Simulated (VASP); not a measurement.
# Sr (Fm-3m) in VASP: single point with PBE

Aim: the single point of Sr with PBE.

Program: VASP 6.6.1. These are calculated values, not measurements. Logs are shortened: lines on timing, memory, paths and dates and some standing lists are left out, and cuts for length are marked.

### Step 1. The cell of the first run

It takes space group Fm-3m (No. 225, cubic). Conventional cell: a = 6.085 Å, b = 6.085 Å, c = 6.085 Å, α = 90.00°, β = 90.00°, γ = 90.00°. Sr (site symmetry m-3m) has 12 Sr at 4.30 Å within 5.6 Å.

### Step 2. Single point, PBE

INCAR

```
PREC = Accurate ; ENCUT = 520
EDIFF = 1E-6 ; ISMEAR = -1
SIGMA = 0.08 ; LREAL = Auto
LASPH = True ; NELM = 60
ALGO = Normal ; ISIF = 2
LWAVE = False ; LCHARG = True
GGA = PE ; LELF = True
LVHAR = True ; NBANDS = 94
```

KPOINTS

```
Automatic mesh
0
Gamma
  4 4 4
```

POSCAR

```
Sr
1.0
   -6.0847000000      6.0847000000      6.0847000000
    6.0847000000     -6.0847000000      6.0847000000
    6.0847000000      6.0847000000     -6.0847000000
Sr
16
Direct
    0.0000000000      0.2500000000      0.7500000000
    0.0000000000      0.5000000000      0.5000000000
    0.0000000000      0.7500000000      0.2500000000
    0.2500000000      0.0000000000      0.7500000000
    0.0000000000      0.0000000000      0.0000000000
    0.2500000000      0.2500000000      0.5000000000
    0.2500000000      0.5000000000      0.2500000000
    0.5000000000      0.7500000000      0.7500000000
    0.2500000000      0.7500000000      0.0000000000
    0.5000000000      0.0000000000      0.5000000000
    0.5000000000      0.2500000000      0.2500000000
    0.7500000000      0.5000000000      0.7500000000
    0.5000000000      0.5000000000      0.0000000000
    0.7500000000      0.7500000000      0.5000000000
    0.7500000000      0.0000000000      0.2500000000
    0.7500000000      0.2500000000      0.0000000000
```

Potentials or basis: VASP PAW PBE potentials, release 64 (Sr_sv).

Started as:

```console
> cat potpaw_PBE.64/Sr_sv/POTCAR > POTCAR
> mpirun -np 1 vasp_std > vasp.out
```

OUTCAR:

```text
PREC = Accurate
   ENCUT = 520
   EDIFF = 1E-6
   ISMEAR = -1
   LREAL = Auto
   LASPH = True
   NELM = 60
   ISIF = 2
   GGA = PE

 ion  position               nearest neighbor table
   1  0.000  0.250  0.750-   2 4.30   4 4.30   5 4.30   6 4.30   7 4.30   9 4.30  12 4.30  13 4.30
                            16 4.30  15 4.30  14 4.30  10 4.30
   2  0.000  0.500  0.500-   1 4.30   3 4.30   4 4.30   6 4.30   7 4.30   8 4.30   9 4.30  12 4.30
                            14 4.30  16 4.30  15 4.30  11 4.30
   3  0.000  0.750  0.250-   2 4.30   4 4.30   5 4.30   6 4.30   7 4.30   9 4.30  10 4.30  14 4.30
                            15 4.30  12 4.30  16 4.30  13 4.30
   4  0.250  0.000  0.750-   1 4.30   5 4.30   6 4.30   8 4.30   9 4.30  10 4.30  11 4.30  13 4.30
                            16 4.30   3 4.30   2 4.30  14 4.30
   5  0.000  0.000  0.000-   1 4.30   3 4.30   4 4.30   6 4.30   7 4.30   9 4.30  11 4.30  15 4.30
                            16 4.30  14 4.30  12 4.30   8 4.30
   6  0.250  0.250  0.500-   1 4.30   2 4.30   4 4.30   7 4.30   8 4.30  10 4.30  11 4.30  12 4.30
                            13 4.30   5 4.30   3 4.30  15 4.30
   7  0.250  0.500  0.250-   2 4.30   3 4.30   6 4.30   8 4.30   9 4.30  10 4.30  11 4.30  13 4.30
                            14 4.30   1 4.30   5 4.30  16 4.30
   8  0.500  0.750  0.750-   4 4.30   5 4.30   9 4.30  10 4.30  12 4.30  13 4.30  14 4.30  15 4.30
                            16 4.30   7 4.30   6 4.30   2 4.30
   9  0.250  0.750  0.000-   3 4.30   4 4.30   5 4.30   7 4.30   8 4.30  10 4.30  11 4.30  13 4.30
                            15 4.30   2 4.30   1 4.30  12 4.30
  10  0.500  0.000  0.500-   1 4.30   4 4.30   6 4.30   8 4.30  11 4.30  12 4.30  14 4.30  15 4.30
                            16 4.30   9 4.30   7 4.30   3 4.30
  11  0.500  0.250  0.250-   2 4.30   6 4.30   7 4.30  10 4.30  12 4.30  13 4.30  14 4.30  15 4.30
                            16 4.30   4 4.30   9 4.30   5 4.30
  12  0.750  0.500  0.750-   1 4.30   2 4.30   3 4.30   5 4.30   8 4.30   9 4.30  13 4.30  14 4.30
                            16 4.30  11 4.30  10 4.30   6 4.30
  13  0.500  0.500  0.000-   3 4.30   7 4.30   8 4.30   9 4.30  11 4.30  12 4.30  14 4.30  15 4.30
                            16 4.30   6 4.30   4 4.30   1 4.30
  14  0.750  0.750  0.500-   1 4.30   2 4.30   3 4.30   4 4.30   5 4.30   8 4.30  10 4.30  12 4.30
                            15 4.30  13 4.30  11 4.30   7 4.30
  15  0.750  0.000  0.250-   1 4.30   2 4.30   3 4.30   5 4.30   6 4.30  10 4.30  11 4.30  14 4.30
                            16 4.30   8 4.30  13 4.30   9 4.30
  16  0.750  0.250  0.000-   1 4.30   2 4.30   3 4.30   5 4.30   7 4.30  11 4.30  12 4.30  13 4.30
                            15 4.30  10 4.30   8 4.30   4 4.30

  LATTYP: Found a body centered cubic cell.
 ALAT       =    12.1694000000

  Lattice vectors:

 A1 = (  -6.0847000000,   6.0847000000,   6.0847000000)
 A2 = (   6.0847000000,  -6.0847000000,   6.0847000000)
 A3 = (   6.0847000000,   6.0847000000,  -6.0847000000)

Analysis of symmetry for initial positions (statically):
[... 142 lines left out ...]
   EFERMI_NEDOS =   21; number of points for ismear=-14 and -15
   IALGO  =     38    algorithm
   IMIX   =      4    mixing-type and parameters
     AMIX     =   0.40;   BMIX     =  1.00
     AMIX_MAG =   1.60;   BMIX_MAG =  1.00
  volume/ion in A,a.u.               =      56.32       380.06
  Fermi-wavevector in a.u.,A,eV,Ry     =   0.920144  1.738819 11.519569  0.846664
  Thomas-Fermi vector in A             =   2.045416
   LORBIT       =      0    0 simple, 1 ext, 2 COOP (PROOUT), +10 PAW based schemes
   GGA     = PE    functional components
   LHFCALC =     F    Hartree Fock is set to
   AEXX    =    0.0000 exact exchange contribution
   IVDW    =     0    specifies the selected vdW correction
   LEPSILON=     F    determine dielectric tensor
   LRPA    =     F    only Hartree local field effects (RPA)
 non-spin polarized calculation
  energy-cutoff  :      520.00
  volume of cell :      901.11
 maximum number of plane-waves:     24295
 NGX is ok and might be reduce to    80
   NGX = 39   NGY = 39   NGZ = 39

 number of electron     160.0000006 magnetization

 Free energy of the ion-electron system (eV)
  ---------------------------------------------------
  ext. energy  EPLUGINS =         0.00000000
  ---------------------------------------------------
  free energy    TOTEN  =       -26.39110025 eV

  energy without entropy =      -25.90408635  energy(sigma->0) =      -26.14759330

 E-fermi :   1.4849     XC(G=0):  -7.2789

 val. band max:        1.4363184051   @ k =   0.2500   0.2500   0.0000
 cond. band min:       1.4899820973   @ k =   0.5000   0.5000   0.2500
 fundamental gap:      0.0536636922
 Fermi energy:         1.4849454093

 k-point     1 :       0.0000    0.0000    0.0000
  band No.  band energies     occupation
      1     -35.1635      2.00000
      2     -35.1511      2.00000
      3     -35.1511      2.00000
      4     -35.1511      2.00000
      5     -35.1511      2.00000
      6     -35.1511      2.00000
[... 749 lines left out ...]
     91       2.1227      0.00069
     92       2.1227      0.00069
 [bands above 92 left out]

------------------------ aborting loop because EDIFF is reached ----------------------------------------

  FORCE on cell =-STRESS in cart. coord.  units (eV):
  Direction    XX          YY          ZZ          XY          YZ          ZX
  --------------------------------------------------------------------------------------
  -------------------------------------------------------------------------------------
  Total       -1.4520681     -1.4520681     -1.4520681     -0.0000000      0.0000000      0.0000000
  in kB       -2.5817850     -2.5817850     -2.5817850     -0.0000000      0.0000000      0.0000000
  external PRESSURE =      -2.5817850 kB  Pullay stress =       0.0000000 kB

 VOLUME and BASIS-vectors are now :
 -----------------------------------------------------------------------------
  energy-cutoff  :      520.00
  volume of cell :      901.11
      direct lattice vectors                 reciprocal lattice vectors
    -6.084700000  6.084700000  6.084700000     0.000000000  0.082173320  0.082173320
     6.084700000 -6.084700000  6.084700000     0.082173320  0.000000000  0.082173320
     6.084700000  6.084700000 -6.084700000     0.082173320  0.082173320  0.000000000

 POSITION                                       TOTAL-FORCE (eV/Angst)
 -----------------------------------------------------------------------------------
      6.08470      3.04235     -3.04235         0.000000      0.000000     -0.000000
      6.08470      0.00000      0.00000        -0.000000     -0.000000      0.000000
      6.08470     -3.04235      3.04235        -0.000000      0.000000     -0.000000
      3.04235      6.08470     -3.04235         0.000000      0.000000     -0.000000
      0.00000      0.00000      0.00000        -0.000000      0.000000      0.000000
      3.04235      3.04235      0.00000         0.000000     -0.000000     -0.000000
[... 8 lines left out ...]
     -3.04235      6.08470      3.04235         0.000000     -0.000000     -0.000000
     -3.04235      3.04235      6.08470         0.000000     -0.000000     -0.000000
 -----------------------------------------------------------------------------------
    total drift:                               -0.000000     -0.000000      0.000000

  FREE ENERGIE OF THE ION-ELECTRON SYSTEM (eV)
  ---------------------------------------------------
  free  energy   TOTEN  =       -26.3911002540 eV

  energy  without entropy=      -25.9040863530  energy(sigma->0) =      -26.14759330
```

OSZICAR:

```text
N       E                     dE             d eps       ncg     rms          rms(c)
DAV:   1     0.126023754062E+04    0.12602E+04   -0.72477E+04  1544   0.145E+03
DAV:   2     0.980354611078E+02   -0.11622E+04   -0.11425E+04  1720   0.360E+02
DAV:   3    -0.147969121488E+02   -0.11283E+03   -0.11090E+03  2176   0.777E+01
DAV:   4    -0.254748665184E+02   -0.10678E+02   -0.10550E+02  2256   0.233E+01
DAV:   5    -0.263255094668E+02   -0.85064E+00   -0.84690E+00  2034   0.458E+00    0.445E+01
DAV:   6    -0.263716742617E+02   -0.46165E-01   -0.33511E-01  1904   0.224E+00    0.253E+01
DAV:   7    -0.263896343213E+02   -0.17960E-01   -0.19642E-01  1722   0.231E+00    0.111E+00
DAV:   8    -0.263903856439E+02   -0.75132E-03   -0.29726E-02  2096   0.386E-01    0.231E-01
DAV:   9    -0.263908611980E+02   -0.47555E-03   -0.14773E-03  2240   0.725E-02    0.167E-01
DAV:  10    -0.263910844986E+02   -0.22330E-03   -0.16020E-04  1912   0.426E-02    0.741E-02
DAV:  11    -0.263911044019E+02   -0.19903E-04   -0.40416E-05  1896   0.190E-02    0.116E-02
DAV:  12    -0.263911020439E+02    0.23580E-05   -0.15411E-05  1528   0.540E-03    0.846E-03
DAV:  13    -0.263911003768E+02    0.16672E-05   -0.56504E-06  1040   0.242E-03    0.158E-03
DAV:  14    -0.263911002540E+02    0.12272E-06   -0.38529E-06  1024   0.117E-03
   1 F= -.26391100E+02 E0= -.26147593E+02  d E =-.487014E+00
```

stdout:

```text
POSCAR found type information on POSCAR Sr
 POSCAR found :  1 types and      16 ions
 scaLAPACK will be used
 LDA part: xc-table for (Slater+PW92), standard interpolation
 POSCAR, INCAR and KPOINTS ok, starting setup
 FFT: planning ... GRIDC
 FFT: planning ... GRID_SOFT
 FFT: planning ... GRID
 WAVECAR not read
 entering main loop
```

Wall time 14 min (1 thread of Intel Xeon Platinum 8488C (Sapphire Rapids), shared host); peak memory 1.1 GiB.

Results:

- Free energy: -26.3911 eV
- Pressure: -0.3 GPa
- Band gap on the k mesh: zero (bands 80 and 81 overlap by 0.08 eV)

Levels at points of the mesh, in eV from the Fermi level:
```csv
k point,band 77,band 78,band 79,band 80,band 81,band 82,band 83,band 84
"(0.00, 0.00, 0.00)",-1.34,-0.60,-0.60,-0.60,0.38,0.38,0.38,0.86
"(0.50, 0.00, 0.00)",-0.43,-0.43,-0.06,-0.06,0.03,0.03,0.03,0.03
"(0.50, 0.50, 0.50)",0.05,0.05,0.10,0.10,0.10,0.10,0.10,0.10
```

The gap in the log of VASP goes by the Fermi energy; the results here count the filled bands.